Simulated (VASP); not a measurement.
# Ca3SbP (Pm-3m) in VASP: settings compared, part 2 of 2

VASP 6.6.1. Earlier steps stand in the parts before.

### Step 3. Relaxation of cell and atoms, LDA

Input file INCAR:

```
  PREC = Accurate
  ENCUT = 600
  EDIFF = 1E-6
  ISMEAR = 0
  SIGMA = 0.01
  LREAL = F
  LASPH = T
  NELM = 100
  ALGO = Normal
  ISIF = 3
  LWAVE = F
  LCHARG = F
  IBRION = 2
  NSW = 60
  EDIFFG = -0.01
```

Input file KPOINTS:

```
Automatic mesh
0
Gamma
  3 3 3
```

Input file POSCAR:

```
Ca3SbP
1.0
    5.3824437700      0.0000000000      0.0000000000
    0.0000000000      5.3824437700      0.0000000000
    0.0000000000      0.0000000000      5.3824437700
Ca Sb P
3 1 1
Direct
    0.0000000000      0.5000000000      0.5000000000
    0.5000000000      0.0000000000      0.5000000000
    0.5000000000      0.5000000000      0.0000000000
    0.0000000000      0.0000000000      0.0000000000
    0.5000000000      0.5000000000      0.5000000000
```

Potentials or basis: VASP PAW LDA potentials, release 64 (Ca_sv, Sb, P).

Command:

```
$ cat potpaw_LDA.64/Ca_sv/POTCAR potpaw_LDA.64/Sb/POTCAR potpaw_LDA.64/P/POTCAR > POTCAR
$ mpirun -np 1 vasp_std > vasp.out
```

OUTCAR:

```text
PREC = Accurate
   ENCUT = 600
   EDIFF = 1E-6
   ISMEAR = 0
   LREAL = F
   LASPH = T
   NELM = 100
   ISIF = 3
   IBRION = 2
   NSW = 60
   EDIFFG = -0.01

 ion  position               nearest neighbor table
   1  0.000  0.500  0.500-   5 2.69   5 2.69
   2  0.500  0.000  0.500-   5 2.69   5 2.69
   3  0.500  0.500  0.000-   5 2.69   5 2.69
   4  0.000  0.000  0.000-
   5  0.500  0.500  0.500-   1 2.69   2 2.69   3 2.69   3 2.69   2 2.69   1 2.69

  LATTYP: Found a simple cubic cell.
 ALAT       =     5.3824437700

  Lattice vectors:

 A1 = (   5.3824437700,   0.0000000000,   0.0000000000)
 A2 = (   0.0000000000,   5.3824437700,   0.0000000000)
 A3 = (   0.0000000000,   0.0000000000,   5.3824437700)

Analysis of symmetry for initial positions (statically):
=====================================================================
 Subroutine PRICEL returns:
 Original cell was already a primitive cell.

 Routine SETGRP: Setting up the symmetry group for a
 simple cubic supercell.

 Subroutine GETGRP returns: Found 48 space group operations
 (whereof 48 operations were pure point group operations)
 out of a pool of 48 trial point group operations.

The static configuration has the point symmetry O_h .

Analysis of symmetry for dynamics (positions and initial velocities):
=====================================================================
 Subroutine PRICEL returns:
 Original cell was already a primitive cell.

 Routine SETGRP: Setting up the symmetry group for a
 simple cubic supercell.

 Subroutine GETGRP returns: Found 48 space group operations
 (whereof 48 operations were pure point group operations)
 out of a pool of 48 trial point group operations.

The dynamic configuration has the point symmetry O_h .

 Subroutine INISYM returns: Found 48 space group operations
 (whereof 48 operations are pure point group operations),
 and found     1 'primitive' translations

----------------------------------------------------------------------------------------

                                     Primitive cell

  volume of cell :     155.9332

  direct lattice vectors                    reciprocal lattice vectors
     5.382443770  0.000000000  0.000000000     0.185789214  0.000000000  0.000000000
     0.000000000  5.382443770  0.000000000     0.000000000  0.185789214  0.000000000
     0.000000000  0.000000000  5.382443770     0.000000000  0.000000000  0.185789214

  length of vectors
     5.382443770  5.382443770  5.382443770     0.185789214  0.185789214  0.185789214

  position of ions in fractional coordinates (direct lattice)
     0.000000000  0.500000000  0.500000000
     0.500000000  0.000000000  0.500000000
     0.500000000  0.500000000  0.000000000
     0.000000000  0.000000000  0.000000000
     0.500000000  0.500000000  0.500000000

  ion indices of the primitive-cell ions
   primitive index   ion index
                 1           1
                 2           2
                 3           3
                 4           4
                 5           5

----------------------------------------------------------------------------------------

 KPOINTS: Automatic mesh

Automatic generation of k-mesh.
 Grid dimensions read from file:
 generate k-points for:    3    3    3

 Generating k-lattice:

  Cartesian coordinates                     Fractional coordinates (reciprocal lattice)
     0.061929738  0.000000000  0.000000000     0.333333333  0.000000000  0.000000000
     0.000000000  0.061929738  0.000000000     0.000000000  0.333333333  0.000000000
     0.000000000  0.000000000  0.061929738     0.000000000  0.000000000  0.333333333

  Length of vectors
     0.061929738  0.061929738  0.061929738

  Shift w.r.t. Gamma in fractional coordinates (k-lattice)
     0.000000000  0.000000000  0.000000000

 Subroutine IBZKPT returns following result:
 ===========================================

 Found      4 irreducible k-points:

 Following reciprocal coordinates:
            Coordinates               Weight
  0.000000  0.000000  0.000000      1.000000
  0.333333  0.000000  0.000000      6.000000
  0.333333  0.333333  0.000000     12.000000
  0.333333  0.333333  0.333333      8.000000
   k-points           NKPTS =      4   k-points in BZ     NKDIM =      4   number of bands    NBANDS=     24
   number of dos      NEDOS =    301   number of ions     NIONS =      5
   total plane-waves  NPLWV = 110592
   dimension x,y,z NGX =    48 NGY =   48 NGZ =   48
   dimension x,y,z NGXF=    96 NGYF=   96 NGZF=   96
   ions per type =               3   1   1
   NGX,Y,Z   is equivalent  to a cutoff of  14.83, 14.83, 14.83 a.u.
   NGXF,Y,Z  is equivalent  to a cutoff of  29.65, 29.65, 29.65 a.u.
 SYSTEM =  unknown system
   PREC   = accura    normal or accurate (medium, high low for compatibility)
   ISTART =      0    job   : 0-new  1-cont  2-samecut
   ICHARG =      2    charge: 1-file 2-atom 10-const
   ISPIN  =      1    spin polarized calculation?
   LNONCOLLINEAR =      F non collinear calculations
   LSORBIT =      F    spin-orbit coupling
   LASPH  =      T    aspherical Exc in radial PAW
   ENCUT  =  600.0 eV  44.10 Ry    6.64 a.u.  10.75 10.75 10.75*2*pi/ulx,y,z
   NELM   =    100;   NELMIN=  2; NELMDL= -5     # of ELM steps
   EDIFF  = 0.1E-05   stopping-criterion for ELM
   LREAL  =      F    real-space projection
   EDIFFG = -.1E-01   stopping-criterion for IOM
   NSW    =     60    number of steps for IOM
   IBRION =      2    ionic relax: 0-MD 1-quasi-New 2-CG
   NFREE  =      1    steps in history (QN), initial steepest desc. (CG)
   ISIF   =      3    stress and relaxation
   ISYM   =      2    0-nonsym 1-usesym 2-fastsym
   POTIM  = 0.5000    time-step for ionic-motion
   TEBEG  =    0.0;   TEEND  =   0.0 temperature during run
   PSTRESS=    0.0 pullay stress
   NELECT =      40.0000    total number of electrons
   NUPDOWN=      -1.0000    fix difference up-down
   EMIN   =  10.00;   EMAX   =-10.00  energy-range for DOS
   EFERMI =   0.00;   METHOD = LEGACY
   ISMEAR =     0;   SIGMA  =   0.01  broadening in eV -4-tet -1-fermi 0-gaus
   EFERMI_NEDOS =   21; number of points for ismear=-14 and -15
   IALGO  =     38    algorithm
   IMIX   =      4    mixing-type and parameters
     AMIX     =   0.40;   BMIX     =  1.00
     AMIX_MAG =   1.60;   BMIX_MAG =  1.00
  volume/ion in A,a.u.               =      31.19       210.46
  Fermi-wavevector in a.u.,A,eV,Ry     =   1.040196  1.965686 14.721619  1.082008
  Thomas-Fermi vector in A             =   2.174761
   LORBIT       =      0    0 simple, 1 ext, 2 COOP (PROOUT), +10 PAW based schemes
   GGA     = CA    functional components
   LHFCALC =     F    Hartree Fock is set to
   AEXX    =    0.0000 exact exchange contribution
   IVDW    =     0    specifies the selected vdW correction
   LEPSILON=     F    determine dielectric tensor
   LRPA    =     F    only Hartree local field effects (RPA)
 conjugate gradient relaxation of ions
 non-spin polarized calculation
 Gauss-broadening in eV      SIGMA  =   0.01
  energy-cutoff  :      600.00
  volume of cell :      155.93
 maximum number of plane-waves:      5213
 NGX is ok and might be reduce to    48
   NGX = 21   NGY = 21   NGZ = 21

--------------------------------------- Ionic step        1  -------------------------------------------

 number of electron      39.9999996 magnetization

 Free energy of the ion-electron system (eV)
  ---------------------------------------------------
  ext. energy  EPLUGINS =         0.00000000
  ---------------------------------------------------
  free energy    TOTEN  =       -22.44834710 eV

  energy without entropy =      -22.44834710  energy(sigma->0) =      -22.44834710

 E-fermi :   3.3477     XC(G=0):  -8.8319

 val. band max:        3.2586184402   @ k =   0.0000   0.0000   0.0000
 cond. band min:       3.7614920940   @ k =   0.0000   0.0000   0.0000
 fundamental gap:      0.5028736538
 Fermi energy:         3.3476919340

 k-point     1 :       0.0000    0.0000    0.0000
  band No.  band energies     occupation
      1     -37.4828      2.00000
      2     -37.4589      2.00000
      3     -37.4589      2.00000
      4     -18.8791      2.00000
      5     -18.8791      2.00000
      6     -18.8791      2.00000
[... 172 lines left out ...]
  energy  without entropy=      -22.5334721561  energy(sigma->0) =      -22.53347216

--------------------------------------- Ionic step        3  -------------------------------------------

 number of electron      40.0000004 magnetization

 Free energy of the ion-electron system (eV)
  ---------------------------------------------------
  ext. energy  EPLUGINS =         0.00000000
  ---------------------------------------------------
  free energy    TOTEN  =       -22.53486350 eV

  energy without entropy =      -22.53486350  energy(sigma->0) =      -22.53486350

 E-fermi :   3.7740     XC(G=0):  -9.0872

 val. band max:        3.7157399143   @ k =   0.0000   0.0000   0.0000
 cond. band min:       4.1871389701   @ k =   0.0000   0.0000   0.0000
 fundamental gap:      0.4713990557
 Fermi energy:         3.7739656037

 k-point     1 :       0.0000    0.0000    0.0000
  band No.  band energies     occupation
      1     -36.8656      2.00000
      2     -36.8328      2.00000
      3     -36.8328      2.00000
      4     -18.3005      2.00000
      5     -18.3005      2.00000
      6     -18.3005      2.00000
[... 129 lines left out ...]
  FREE ENERGIE OF THE ION-ELECTRON SYSTEM (eV)
  ---------------------------------------------------
  free  energy   TOTEN  =       -22.5348635031 eV

  energy  without entropy=      -22.5348635031  energy(sigma->0) =      -22.53486350

 reached required accuracy - stopping structural energy minimisation
```

CONTCAR:

```text
Ca3SbP
   1.00000000000000
     5.2642402700551205   -0.0000000000000000   -0.0000000000000000
     0.0000000000000000    5.2642402700551205   -0.0000000000000000
     0.0000000000000000   -0.0000000000000000    5.2642402700551205
  Ca              Sb              P
     3     1     1
Direct
     0.0000000000000000    0.5000000000000000    0.5000000000000000
     0.5000000000000000    0.0000000000000000    0.5000000000000000
     0.5000000000000000    0.5000000000000000    0.0000000000000000
     0.0000000000000000    0.0000000000000000    0.0000000000000000
     0.5000000000000000    0.5000000000000000    0.5000000000000000

  0.00000000E+00  0.00000000E+00  0.00000000E+00
  0.00000000E+00  0.00000000E+00  0.00000000E+00
  0.00000000E+00  0.00000000E+00  0.00000000E+00
  0.00000000E+00  0.00000000E+00  0.00000000E+00
  0.00000000E+00  0.00000000E+00  0.00000000E+00
```

Wall time 39 s (1 thread of Intel Xeon Platinum 8375C at 2.90GHz (Ice Lake), shared host); peak memory 0.27 GiB.

What came out:

```
Free energy                           : -22.5349 eV
Relaxed volume                        : 29.18 Å³/atom
Relaxed cell                          : a = 5.264 Å, b = 5.264 Å, c = 5.264 Å, α = 90.00°, β = 90.00°, γ = 90.00°
Space group after relaxing (to 0.1 Å) : Pm-3m (No. 221)
Energy gained by relaxing             : 17.3 meV/atom
Ionic steps                           : 3
Pressure after relaxing               : 0.0 GPa
Band gap on the k mesh                : 0.47 eV
```

The path:
```
step  energy change (eV)  largest force (eV/Å)  pressure (GPa)  volume (Å³)
   1              0.0000                0.0000           -2.62       155.93
   2             -0.0851                0.0000            0.37       144.70
   3             -0.0865                0.0000            0.00       145.88
```

Final structure:
```
CELL_PARAMETERS angstrom
5.26424 0.00000 0.00000
0.00000 5.26424 0.00000
0.00000 0.00000 5.26424
ATOMIC_POSITIONS crystal
Ca 0.00000 0.50000 0.50000
Ca 0.50000 0.00000 0.50000
Ca 0.50000 0.50000 0.00000
Sb 0.00000 0.00000 0.00000
P 0.50000 0.50000 0.50000
```

Levels at points of the mesh, in eV from the valence-band top:
```
           k point  band 17  band 18  band 19  band 20  band 21  band 22  band 23  band 24
(0.00, 0.00, 0.00)    -1.85     0.00     0.00     0.00     0.47     0.47     0.69     0.79
```

Caveat: spin-orbit coupling is left out, which moves the levels of the heavy elements.

### Step 4. Relaxation of cell and atoms, r2SCAN

POSCAR is that of step 3.

Input file INCAR.step1:

```
SYSTEM = Ca3SbP
  PREC = Accurate
  ENCUT = 600
  ISMEAR = 0
  SIGMA = 0.01
  LREAL = .False.
  LASPH = .True.
  NELM = 80
  GGA = PE
  ALGO = Normal
  EDIFF = 1E-4
  LWAVE = .True.
  LCHARG = .False.
```

Input file INCAR.step2:

```
SYSTEM = Ca3SbP
  PREC = Accurate
  ENCUT = 600
  EDIFF = 1E-6
  ISMEAR = 0
  SIGMA = 0.01
  LREAL = .False.
  LASPH = .True.
  NELM = 80
  ALGO = Normal
  ISIF = 3
  LWAVE = .False.
  LCHARG = .False.
  METAGGA = R2SCAN
  LMIXTAU = .True.
  IBRION = 2
  NSW = 60
  EDIFFG = -0.01
  ISTART = 1
```

Input file KPOINTS:

```
regular mesh
0
Gamma
  3 3 3
  0 0 0
```

Potentials or basis: VASP PAW PBE potentials, release 64 (Ca_sv, Sb, P).

Command:

```
$ cat potpaw_PBE.64/Ca_sv/POTCAR potpaw_PBE.64/Sb/POTCAR potpaw_PBE.64/P/POTCAR > POTCAR
$ cp INCAR.step1 INCAR
$ mpirun -np 1 vasp_std > vasp.out
$ cp INCAR.step2 INCAR
$ mpirun -np 1 vasp_std > vasp.out
```

OUTCAR:

```text
SYSTEM = Ca3SbP
   PREC = Accurate
   ENCUT = 600
   EDIFF = 1E-6
   ISMEAR = 0
   LREAL = .False.
   LASPH = .True.
   NELM = 80
   ISIF = 3
   METAGGA = R2SCAN
   IBRION = 2
   NSW = 60
   EDIFFG = -0.01
   ISTART = 1

 ion  position               nearest neighbor table
   1  0.000  0.500  0.500-   5 2.69   5 2.69
   2  0.500  0.000  0.500-   5 2.69   5 2.69
   3  0.500  0.500  0.000-   5 2.69   5 2.69
   4  0.000  0.000  0.000-
[... 341 lines left out ...]
  -------------------------------------------------------------------------------------
  Total       -0.0074763     -0.0074763     -0.0074763     -0.0000000     -0.0000000      0.0000000
  in kB       -0.0766748     -0.0766748     -0.0766748     -0.0000000     -0.0000000      0.0000000
  external PRESSURE =      -0.0766748 kB  Pullay stress =       0.0000000 kB

 VOLUME and BASIS-vectors are now :
 -----------------------------------------------------------------------------
  energy-cutoff  :      600.00
  volume of cell :      156.22
      direct lattice vectors                 reciprocal lattice vectors
     5.385775731  0.000000000  0.000000000     0.185674274 -0.000000000  0.000000000
     0.000000000  5.385775731 -0.000000000     0.000000000  0.185674274  0.000000000
    -0.000000000  0.000000000  5.385775731    -0.000000000  0.000000000  0.185674274

 POSITION                                       TOTAL-FORCE (eV/Angst)
 -----------------------------------------------------------------------------------
      0.00000      2.69289      2.69289        -0.000000      0.000000      0.000000
      2.69289      0.00000      2.69289        -0.000000      0.000000      0.000000
      2.69289      2.69289     -0.00000         0.000000      0.000000      0.000000
      0.00000      0.00000      0.00000        -0.000000      0.000000      0.000000
      2.69289      2.69289      2.69289         0.000000      0.000000      0.000000
 -----------------------------------------------------------------------------------
    total drift:                                0.000000      0.000000     -0.000000

  FREE ENERGIE OF THE ION-ELECTRON SYSTEM (eV)
  ---------------------------------------------------
  free  energy   TOTEN  =       -61.5089433123 eV

  energy  without entropy=      -61.5089433123  energy(sigma->0) =      -61.50894331

 reached required accuracy - stopping structural energy minimisation
```

Wall time 1.9 min (1 thread of Intel Xeon Platinum 8375C at 2.90GHz (Ice Lake), shared host); peak memory 0.37 GiB.

Results:

* Free energy: -61.5089 eV
* Relaxed volume: 31.24 Å³/atom
* Relaxed cell: a = 5.386 Å, b = 5.386 Å, c = 5.386 Å, α = 90.00°, β = 90.00°, γ = 90.00°
* Space group after relaxing (to 0.1 Å): Pm-3m (No. 221)
* Energy gained by relaxing: 0.0 meV/atom
* Ionic steps: 2
* Pressure after relaxing: 0.0 GPa
* Band gap on the k mesh: 1.04 eV

Final structure:
```yaml
crystal:
  lattice:
    - [5.38578, 0.00000, 0.00000]
    - [0.00000, 5.38578, 0.00000]
    - [0.00000, 0.00000, 5.38578]
  atoms:
    - { symbol: Ca, position: [0.00000, 0.50000, 0.50000] }
    - { symbol: Ca, position: [0.50000, 0.00000, 0.50000] }
    - { symbol: Ca, position: [0.50000, 0.50000, 0.00000] }
    - { symbol: Sb, position: [0.00000, 0.00000, 0.00000] }
    - { symbol: P, position: [0.50000, 0.50000, 0.50000] }
```

Caveat: the PAW data sets were made with another functional, which shifts forces and pressure a little; spin-orbit coupling is left out, which moves the levels of the heavy elements.

### Step 5. Summary

```csv
level,potentials or basis,gap on the mesh (eV),pressure (GPa),relaxed volume (Å³/atom)
PBEsol,"VASP PAW PBE potentials, release 64 (Ca_sv, Sb, P)",0.57,0.0,30.26
LDA,"VASP PAW LDA potentials, release 64 (Ca_sv, Sb, P)",0.47,0.0,29.18
r2SCAN,"VASP PAW PBE potentials, release 64 (Ca_sv, Sb, P)",1.04,0.0,31.24
```

Alike in all rows: task relaxation of cell and atoms; no spin polarisation; cell relaxed; k mesh 3 × 3 × 3; cutoff (eV) 600; smearing gaussian 0.01 eV.

Caveats: spin-orbit coupling is left out, which moves the levels of the heavy elements; the PAW data sets were made with another functional, which shifts forces and pressure a little (at least some runs).

Total energies depend on the potentials used, so only differences within one code and one set of settings carry meaning.
